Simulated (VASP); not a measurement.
A run of VASP 6.6.1:

Contents of INCAR:

```
ALGO = Normal ; EDIFF = 1E-7
ENCUT = 520 ; GGA = PE
ISIF = 2 ; ISMEAR = -1
LASPH = T ; LCHARG = F
LREAL = F ; LWAVE = F
NBANDS = 40 ; NELM = 80
PREC = Accurate ; SIGMA = 0.05
```

Contents of KPOINTS:

```
k-points
0
Gamma
  7 7 3
```

The input POSCAR:

```
ZrGeSb
1.0
    3.8216288300      0.0000000000      0.0000000000
    0.0000000000      3.8216288300      0.0000000000
    0.0000000000      0.0000000000      8.7151509300
Sb Zr Ge
2 2 2
Direct
   -0.0058430000      0.5052320000      0.3833210000
    0.4982090000     -0.0059040000      0.6117790000
   -0.0004090000      0.5013530000      0.7516240000
    0.4942950000      0.0116010000      0.2453430000
   -0.0054900000     -0.0072530000     -0.0036580000
    0.4885540000      0.4982850000      0.0008420000
```

Potentials or basis: VASP PAW PBE potentials, release 64 (Sb, Zr_sv, Ge_d).

The run is started by

```bash
$ cat potpaw_PBE.64/Sb/POTCAR potpaw_PBE.64/Zr_sv/POTCAR potpaw_PBE.64/Ge_d/POTCAR > POTCAR
$ mpirun -np 1 vasp_std > vasp.out
```

Hardware: 1 thread of AMD EPYC 7R13 Processor (Zen 3), on a shared host.

Question: How long does it take, and how much memory?

Answer: Run time: 9.1 min on 1 thread of AMD EPYC 7R13 Processor (Zen 3), on a shared host, peak memory 0.43 GiB. Counts: scf iterations 16, k points 74.
